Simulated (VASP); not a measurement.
Here is a VASP 6.6.1 calculation.

The input INCAR:

```
PREC = Accurate
ENCUT = 600
EDIFF = 1E-7
ISMEAR = -1
SIGMA = 0.05
LREAL = F
LASPH = T
NELM = 100
ALGO = Normal
ISIF = 3
LWAVE = F
LCHARG = F
GGA = RE
IBRION = 2
NSW = 60
EDIFFG = -0.01
```

Contents of KPOINTS:

```
Automatic mesh
0
Gamma
  7 7 7
```

POSCAR

```
YHg
1.0
    3.6800000000      0.0000000000      0.0000000000
    0.0000000000      3.6800000000      0.0000000000
    0.0000000000      0.0000000000      3.6800000000
Hg Y
1 1
Direct
    0.0000000000      0.0000000000      0.0000000000
    0.5000000000      0.5000000000      0.5000000000
```

Potentials or basis: VASP PAW PBE potentials, release 64 (Hg, Y_sv).

Run with:

```console
$ cat potpaw_PBE.64/Hg/POTCAR potpaw_PBE.64/Y_sv/POTCAR > POTCAR
$ mpirun -np 1 vasp_std > vasp.out
```

Problem. Estimate the space group after relaxing (to 0.05 Å).

Solution. Pm-3m (No. 221).

Problem. Predict the relaxed volume.

Solution. 26.48 Å³/atom.

Problem. Predict the relaxed cell.

Solution. a = 3.755 Å, b = 3.755 Å, c = 3.755 Å, α = 90.00°, β = 90.00°, γ = 90.00°.

Final structure:
```yaml
crystal:
  lattice:
    - [3.75550, 0.00000, 0.00000]
    - [0.00000, 3.75550, 0.00000]
    - [0.00000, 0.00000, 3.75550]
  atoms:
    - { symbol: Hg, position: [0.00000, 0.00000, 0.00000] }
    - { symbol: Y, position: [0.50000, 0.50000, 0.50000] }
```

Caveat: the PAW data sets were made with another functional, which shifts forces and pressure a little. The run has no spin-orbit coupling, so splittings on Hg are missing.

Cost: the revPBE cell relaxation behind this (2 atoms in its input) took 33 s of wall time on one MPI rank of AMD EPYC 9R45 (Zen 5). The host was shared with other jobs.
